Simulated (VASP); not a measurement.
# B15HN16 (a cell with a defect) in VASP: relaxation of the atoms with PBE

Aim: the relaxation of the atoms of B15HN16 (a cell with a defect) with PBE.

All numbers are computed with VASP 6.6.1; they aren't measurements. Logs are shortened: lines on timing, memory, paths and dates and some standing lists are left out, and cuts for length are marked.

## 1. The cell of the first run

The cell holds a defect, 32 atoms: a = 6.277 Å, b = 6.277 Å, c = 6.277 Å, α = 109.47°, β = 109.47°, γ = 109.47°.

## 2. Relaxation of the atoms, PBE, collinear spin

INCAR reads:

```
ALGO = Normal
EDIFF = 1E-6
EDIFFG = -0.03
ENCUT = 520
GGA = PE
IBRION = 2
ISIF = 2
ISMEAR = 0
ISPIN = 2
LASPH = True
LCHARG = False
LORBIT = 11
LREAL = Auto
LWAVE = False
MAGMOM = 0 0 0 0 0 0 0.01 0 0 -0.01 -0.01 0 0.01 -0.01 0.01 0.01 0.05 0.04 0.05 0.05 0.33 0.33 0.05 0.04 0.33 0.04 0.01 0.05 0.05 0.01 0.01 0
NELM = 150
NSW = 100
NUPDOWN = 2.0
PREC = Accurate
SIGMA = 0.01
```

KPOINTS reads:

```
Automatic mesh
0
Gamma
  1 1 1
  0.25 0.25 0.25
```

POSCAR reads:

```
B15HN16
1.0
   -3.6241103800      3.6241103800     -3.6241103800
    3.6241103800      3.6241103800      3.6241103800
    3.6241103800     -3.6241103800     -3.6241103800
B N H
15 16 1
Direct
    0.0000000000      0.0000000000      0.0000000000
    0.0000000000      0.2500000000      0.7500000000
    0.0000000000      0.5000000000      0.5000000000
    0.0000000000      0.7500000000      0.2500000000
    0.2500000000      0.0000000000      0.7500000000
    0.2500000000      0.5000000000      0.2500000000
    0.2500000000      0.7500000000      0.0000000000
    0.5000000000      0.0000000000      0.5000000000
    0.5000000000      0.2500000000      0.2500000000
    0.5000000000      0.5000000000      0.0000000000
    0.5000000000      0.7500000000      0.7500000000
    0.7500000000      0.0000000000      0.2500000000
    0.7500000000      0.2500000000      0.0000000000
    0.7500000000      0.5000000000      0.7500000000
    0.7500000000      0.7500000000      0.5000000000
    0.0000000000      0.0000000000      0.2500000000
    0.0000000000      0.2500000000      0.0000000000
    0.0000000000      0.5000000000      0.7500000000
    0.0000000000      0.7500000000      0.5000000000
    0.2500000000      0.0000000000      0.0000000000
    0.2500000000      0.2500000000      0.7500000000
    0.2500000000      0.5000000000      0.5000000000
    0.2500000000      0.7500000000      0.2500000000
    0.5000000000      0.0000000000      0.7500000000
    0.5000000000      0.2500000000      0.5000000000
    0.5000000000      0.5000000000      0.2500000000
    0.5000000000      0.7500000000      0.0000000000
    0.7500000000      0.0000000000      0.5000000000
    0.7500000000      0.2500000000      0.2500000000
    0.7500000000      0.5000000000      0.0000000000
    0.7500000000      0.7500000000      0.7500000000
    0.1640020000      0.1640020000      0.4140020000
```

Potentials or basis: VASP PAW PBE potentials, release 64 (B, N, H).

The run is started by

```sh
> cat potpaw_PBE.64/B/POTCAR potpaw_PBE.64/N/POTCAR potpaw_PBE.64/H/POTCAR > POTCAR
> mpirun -np 1 vasp_std > vasp.out
```

OUTCAR:

```text
EDIFF = 1E-6
   EDIFFG = -0.03
   ENCUT = 520
   GGA = PE
   IBRION = 2
   ISIF = 2
   ISMEAR = 0
   ISPIN = 2
   LASPH = True
   LORBIT = 11
   LREAL = Auto
   NELM = 150
   NSW = 100
   NUPDOWN = 2.0
   PREC = Accurate

 ion  position               nearest neighbor table
   1  0.000  0.000  0.000-  16 1.57  17 1.57  20 1.57  31 1.57
   2  0.000  0.250  0.750-  17 1.57  18 1.57  21 1.57  28 1.57
   3  0.000  0.500  0.500-  18 1.57  19 1.57  22 1.57  29 1.57
   4  0.000  0.750  0.250-  16 1.57  19 1.57  23 1.57  30 1.57
   5  0.250  0.000  0.750-  19 1.57  20 1.57  21 1.57  24 1.57
   6  0.250  0.500  0.250-  17 1.57  22 1.57  23 1.57  26 1.57
[... 12 lines left out ...]
  19  0.000  0.750  0.500-   3 1.57   4 1.57   5 1.57  15 1.57
  20  0.250  0.000  0.000-   1 1.57   5 1.57   7 1.57   9 1.57
  21  0.250  0.250  0.750-   2 1.57   5 1.57  10 1.57
  22  0.250  0.500  0.500-   3 1.57   6 1.57  11 1.57
  23  0.250  0.750  0.250-   4 1.57   6 1.57   7 1.57   8 1.57
  24  0.500  0.000  0.750-   5 1.57   8 1.57  11 1.57  13 1.57
  25  0.500  0.250  0.500-   8 1.57   9 1.57  14 1.57
  26  0.500  0.500  0.250-   6 1.57   9 1.57  10 1.57  15 1.57
  27  0.500  0.750  0.000-   7 1.57  10 1.57  11 1.57  12 1.57
  28  0.750  0.000  0.500-   2 1.57   8 1.57  12 1.57  15 1.57
  29  0.750  0.250  0.250-   3 1.57   9 1.57  12 1.57  13 1.57
  30  0.750  0.500  0.000-   4 1.57  10 1.57  13 1.57  14 1.57
  31  0.750  0.750  0.750-   1 1.57  11 1.57  14 1.57  15 1.57
  32  0.164  0.164  0.414-  16 1.03

  LATTYP: Found a body centered cubic cell.
 ALAT       =     7.2482207600

  Lattice vectors:

 A1 = (  -3.6241103800,   3.6241103800,  -3.6241103800)
 A2 = (   3.6241103800,   3.6241103800,   3.6241103800)
 A3 = (   3.6241103800,  -3.6241103800,  -3.6241103800)

Analysis of symmetry for initial positions (statically):
=====================================================================
 Subroutine PRICEL returns:
 Original cell was already a primitive cell.

 Routine SETGRP: Setting up the symmetry group for a
 body centered cubic supercell.

 Subroutine GETGRP returns: Found  6 space group operations
 (whereof  2 operations were pure point group operations)
 out of a pool of 48 trial point group operations.

The static configuration has the point symmetry C_1h.
 The point group associated with its full space group is C_3v.

Analysis of symmetry for dynamics (positions and initial velocities):
=====================================================================
 Subroutine PRICEL returns:
 Original cell was already a primitive cell.

 Routine SETGRP: Setting up the symmetry group for a
 body centered cubic supercell.

 Subroutine GETGRP returns: Found  6 space group operations
 (whereof  2 operations were pure point group operations)
 out of a pool of 48 trial point group operations.

The dynamic configuration has the point symmetry C_1h.
 The point group associated with its full space group is C_3v.

Analysis of structural, dynamic, and magnetic symmetry:
=====================================================================
 Subroutine PRICEL returns:
 Original cell was already a primitive cell.

 Routine SETGRP: Setting up the symmetry group for a
 body centered cubic supercell.

 Subroutine GETGRP returns: Found  6 space group operations
 (whereof  2 operations were pure point group operations)
 out of a pool of 48 trial point group operations.

The overall configuration has the point symmetry C_1h.
 The point group associated with its full space group is C_3v.

 Subroutine INISYM returns: Found  6 space group operations
 (whereof  2 operations are pure point group operations),
 and found     1 'primitive' translations

----------------------------------------------------------------------------------------

                                     Primitive cell

  volume of cell :     190.3988

  direct lattice vectors                    reciprocal lattice vectors
    -3.624110380  3.624110380 -3.624110380     0.000000000  0.137964893 -0.137964893
[... 122 lines left out ...]
   EDIFF  = 0.1E-05   stopping-criterion for ELM
   LREAL  =      T    real-space projection
   EDIFFG = -.3E-01   stopping-criterion for IOM
   NSW    =    100    number of steps for IOM
   IBRION =      2    ionic relax: 0-MD 1-quasi-New 2-CG
   NFREE  =      1    steps in history (QN), initial steepest desc. (CG)
   ISIF   =      2    stress and relaxation
   ISYM   =      2    0-nonsym 1-usesym 2-fastsym
   POTIM  = 0.5000    time-step for ionic-motion
   TEBEG  =    0.0;   TEEND  =   0.0 temperature during run
   PSTRESS=    0.0 pullay stress
   NELECT =     126.0000    total number of electrons
   NUPDOWN=       2.0000    fix difference up-down
   EMIN   =  10.00;   EMAX   =-10.00  energy-range for DOS
   EFERMI =   0.00;   METHOD = LEGACY
   ISMEAR =     0;   SIGMA  =   0.01  broadening in eV -4-tet -1-fermi 0-gaus
   EFERMI_NEDOS =   21; number of points for ismear=-14 and -15
   IALGO  =     38    algorithm
   IMIX   =      4    mixing-type and parameters
     AMIX     =   0.40;   BMIX     =  1.00
     AMIX_MAG =   1.60;   BMIX_MAG =  1.00
  volume/ion in A,a.u.               =       5.95        40.15
  Fermi-wavevector in a.u.,A,eV,Ry     =   1.426626  2.695933 27.691434  2.035263
  Thomas-Fermi vector in A             =   2.546883
   LORBIT       =     11    0 simple, 1 ext, 2 COOP (PROOUT), +10 PAW based schemes
   GGA     = PE    functional components
   LHFCALC =     F    Hartree Fock is set to
   AEXX    =    0.0000 exact exchange contribution
   IVDW    =     0    specifies the selected vdW correction
   LEPSILON=     F    determine dielectric tensor
   LRPA    =     F    only Hartree local field effects (RPA)
 conjugate gradient relaxation of ions
 spin polarized calculation
 Gauss-broadening in eV      SIGMA  =   0.01
  energy-cutoff  :      520.00
  volume of cell :      190.40
 maximum number of plane-waves:      5072
 NGX is ok and might be reduce to    48
   NGX = 23   NGY = 23   NGZ = 23

--------------------------------------- Ionic step        1  -------------------------------------------

 number of electron     126.0000038 magnetization       2.0000005

 Free energy of the ion-electron system (eV)
  ---------------------------------------------------
  ext. energy  EPLUGINS =         0.00000000
  ---------------------------------------------------
  free energy    TOTEN  =      -268.32148324 eV

  energy without entropy =     -268.32148324  energy(sigma->0) =     -268.32148324

------------------------ aborting loop because EDIFF is reached ----------------------------------------

  FORCE on cell =-STRESS in cart. coord.  units (eV):
  Direction    XX          YY          ZZ          XY          YZ          ZX
  --------------------------------------------------------------------------------------
  -------------------------------------------------------------------------------------
  Total        2.1198382      2.1198382      2.1198382      1.3816896     -1.3816896     -1.3816896
  in kB       17.8381191     17.8381191     17.8381191     11.6267094    -11.6267094    -11.6267094
  external PRESSURE =      17.8381191 kB  Pullay stress =       0.0000000 kB
[... 179 lines left out ...]
  FREE ENERGIE OF THE ION-ELECTRON SYSTEM (eV)
  ---------------------------------------------------
  free  energy   TOTEN  =      -269.0625622071 eV

  energy  without entropy=     -269.0625622071  energy(sigma->0) =     -269.06256221

[... ionic steps 4 to 11 ...]

--------------------------------------- Ionic step       12  -------------------------------------------

 number of electron     126.0000016 magnetization       1.9999998

------------------------ aborting loop because EDIFF is reached ----------------------------------------
[... 127 lines left out ...]
--------------------------------------- Ionic step       14  -------------------------------------------

 number of electron     126.0000016 magnetization       1.9999998

 Free energy of the ion-electron system (eV)
  ---------------------------------------------------
  ext. energy  EPLUGINS =         0.00000000
  ---------------------------------------------------
  free energy    TOTEN  =      -269.29088173 eV

  energy without entropy =     -269.29088173  energy(sigma->0) =     -269.29088173

 E-fermi :   6.6477     XC(G=0): -12.6390

 val. band max:        6.8526714539   @ k =   0.2500   0.2500   0.2500
 cond. band min:       7.8806152484   @ k =   0.2500   0.2500   0.2500
 fundamental gap:      1.0279437945
 Fermi energy:         6.9405989608

 spin component 1

 k-point     1 :       0.2500    0.2500    0.2500
  band No.  band energies     occupation
      1     -11.8721      1.00000
      2     -11.8030      1.00000
      3     -11.8030      1.00000
      4     -11.4489      1.00000
      5      -9.0829      1.00000
      6      -8.7470      1.00000
[... 67 lines left out ...]
     74      15.1290      0.00000
     75      15.1290      0.00000
 Fermi energy:         6.6476725063

 spin component 2

 k-point     1 :       0.2500    0.2500    0.2500
  band No.  band energies     occupation
      1     -11.8327      1.00000
      2     -11.6994      1.00000
      3     -11.6994      1.00000
      4     -11.2708      1.00000
      5      -9.0048      1.00000
      6      -8.6187      1.00000
[... 67 lines left out ...]
     74      15.1836      0.00000
     75      15.1836      0.00000
 [bands above 75 left out]

------------------------ aborting loop because EDIFF is reached ----------------------------------------

  FORCE on cell =-STRESS in cart. coord.  units (eV):
  Direction    XX          YY          ZZ          XY          YZ          ZX
  --------------------------------------------------------------------------------------
  -------------------------------------------------------------------------------------
  Total        6.4884038      6.4884038      6.4884038      1.2263184     -1.2263184     -1.2263184
  in kB       54.5989396     54.5989396     54.5989396     10.3192843    -10.3192843    -10.3192843
  external PRESSURE =      54.5989396 kB  Pullay stress =       0.0000000 kB
[... 47 lines left out ...]
  FREE ENERGIE OF THE ION-ELECTRON SYSTEM (eV)
  ---------------------------------------------------
  free  energy   TOTEN  =      -269.2908817265 eV

  energy  without entropy=     -269.2908817265  energy(sigma->0) =     -269.29088173

 reached required accuracy - stopping structural energy minimisation

 total charge

# of ion       s       p       d       tot
------------------------------------------
    1        0.676   1.375   0.000   2.051
    2        0.675   1.369   0.000   2.044
    3        0.675   1.369   0.000   2.044
    4        0.676   1.375   0.000   2.051
    5        0.675   1.369   0.000   2.044
    6        0.675   1.369   0.000   2.044
[... 24 lines left out ...]
   31        1.210   2.770   0.000   3.981
   32        0.622   0.099   0.000   0.721
--------------------------------------------------
tot         30.241  64.580   0.000  94.821

 magnetization (x)

# of ion       s       p       d       tot
------------------------------------------
    1       -0.001  -0.000   0.000  -0.001
    2       -0.003  -0.005   0.000  -0.008
    3       -0.003  -0.005   0.000  -0.008
    4       -0.001  -0.000   0.000  -0.001
    5       -0.003  -0.005   0.000  -0.008
    6       -0.003  -0.005   0.000  -0.008
[... 24 lines left out ...]
   31        0.001   0.009   0.000   0.010
   32       -0.001  -0.000   0.000  -0.001
--------------------------------------------------
tot          0.043   1.479   0.000   1.522
```

Run time: 30 min. Hardware: 1 thread of AMD EPYC, shared host; peak memory 0.38 GiB.

What came out:

| Property | Result |
| --- | --- |
| Free energy | -269.2909 eV |
| Energy gained by relaxing | 30.3 meV/atom |
| Ionic steps | 14 |
| Pressure after relaxing | 5.5 GPa |
| Largest force after relaxing | 0.017 eV/Å |
| Net moment | 2.00 μB per cell |
| Site moments | B -0.00, -0.01, +0.01 (each value once); N +0.02, +0.05, +0.04, +0.37, +0.01 (each value once); H -0.00 μB |
| Valence electrons inside the program's atomic spheres | B 2.05, 2.04, 2.06 (each value once); N 4.04, 3.96, 3.97, 3.91, 3.98 (each value once); H 0.72 |

Forces on the atoms (eV/Å):
```
B   -0.012 -0.005  0.012
B    0.004 -0.001  0.008
B    0.004 -0.008  0.001
B   -0.012 -0.012  0.005
B   -0.008 -0.001 -0.004
B   -0.008  0.004  0.001
B    0.001  0.001 -0.001
B   -0.001 -0.008 -0.004
B   -0.001  0.004  0.008
B    0.004  0.006 -0.004
B    0.004  0.004 -0.006
B   -0.005 -0.012  0.012
B    0.001  0.001 -0.001
B    0.006  0.004 -0.004
B    0.001  0.001 -0.001
N    0.006  0.006 -0.006
N   -0.009  0.006 -0.009
N    0.001 -0.002  0.002
N   -0.009  0.009 -0.006
N    0.009  0.006  0.009
N    0.002  0.006 -0.002
N    0.002  0.002 -0.006
N    0.009 -0.009 -0.006
N   -0.002 -0.002 -0.001
N    0.006  0.002 -0.002
N   -0.002  0.001  0.002
N    0.009 -0.005  0.005
N    0.006  0.009  0.009
N    0.006 -0.009 -0.009
N   -0.005 -0.005 -0.009
N   -0.005  0.009  0.005
H   -0.002 -0.002  0.002
```

The path:
```
step  energy change (eV)  largest force (eV/Å)  pressure (GPa)
   1              0.0000                3.4001            1.78
   2             -0.4538                3.5281            5.24
   3             -0.7411                1.9503            3.51
   4             -0.7869                4.3977            5.89
   5             -0.8981                1.2858            4.72
   6             -0.9558                0.4690            5.38
   7             -0.9587                0.3649            5.24
   8             -0.9648                0.3319            5.57
   9             -0.9675                0.1798            5.45
  10             -0.9686                0.1580            5.45
  11             -0.9686                0.1496            5.45
  12             -0.9691                0.1112            5.48
  13             -0.9692                0.0519            5.47
  14             -0.9694                0.0173            5.46
```

Final structure:
```cif
data_structure
_symmetry_space_group_name_H-M 'P 1'
_symmetry_Int_Tables_number 1
_cell_length_a 6.2771
_cell_length_b 6.2771
_cell_length_c 6.2771
_cell_angle_alpha 109.471
_cell_angle_beta 109.471
_cell_angle_gamma 109.471
_cell_volume 190.40
loop_
_atom_site_label
_atom_site_type_symbol
_atom_site_fract_x
_atom_site_fract_y
_atom_site_fract_z
_atom_site_occupancy
B1 B 0.99707 0.99707 0.99582 1
B2 B 0.00208 0.25094 0.74991 1
B3 B 0.00208 0.49991 0.50094 1
B4 B 0.99707 0.74582 0.24707 1
B5 B 0.25094 0.00208 0.74991 1
B6 B 0.25094 0.49991 0.25208 1
B7 B 0.25048 0.74967 0.99967 1
B8 B 0.49991 0.00208 0.50094 1
B9 B 0.49991 0.25094 0.25208 1
B10 B 0.49938 0.49938 0.99950 1
B11 B 0.49938 0.74950 0.74938 1
B12 B 0.74582 0.99707 0.24707 1
B13 B 0.74967 0.25048 0.99967 1
B14 B 0.74950 0.49938 0.74938 1
B15 B 0.74967 0.74967 0.50048 1
N1 N 0.98361 0.98361 0.23361 1
N2 N 0.99960 0.25004 0.00268 1
N3 N 0.00411 0.50155 0.75155 1
N4 N 0.99960 0.75268 0.50004 1
N5 N 0.25004 0.99960 0.00268 1
N6 N 0.25215 0.25215 0.77619 1
N7 N 0.25215 0.52619 0.50215 1
N8 N 0.25004 0.75268 0.24960 1
N9 N 0.50155 0.00411 0.75155 1
N10 N 0.52619 0.25215 0.50215 1
N11 N 0.50155 0.50155 0.25411 1
N12 N 0.49849 0.74930 0.99930 1
N13 N 0.75268 0.99960 0.50004 1
N14 N 0.75268 0.25004 0.24960 1
N15 N 0.74930 0.49849 0.99930 1
N16 N 0.74930 0.74930 0.74849 1
H1 H 0.14706 0.14706 0.39706 1
```

Caveat: the k points lie up to 1.23 Å⁻¹ apart; the total moment is fixed, so each spin has its own Fermi level.
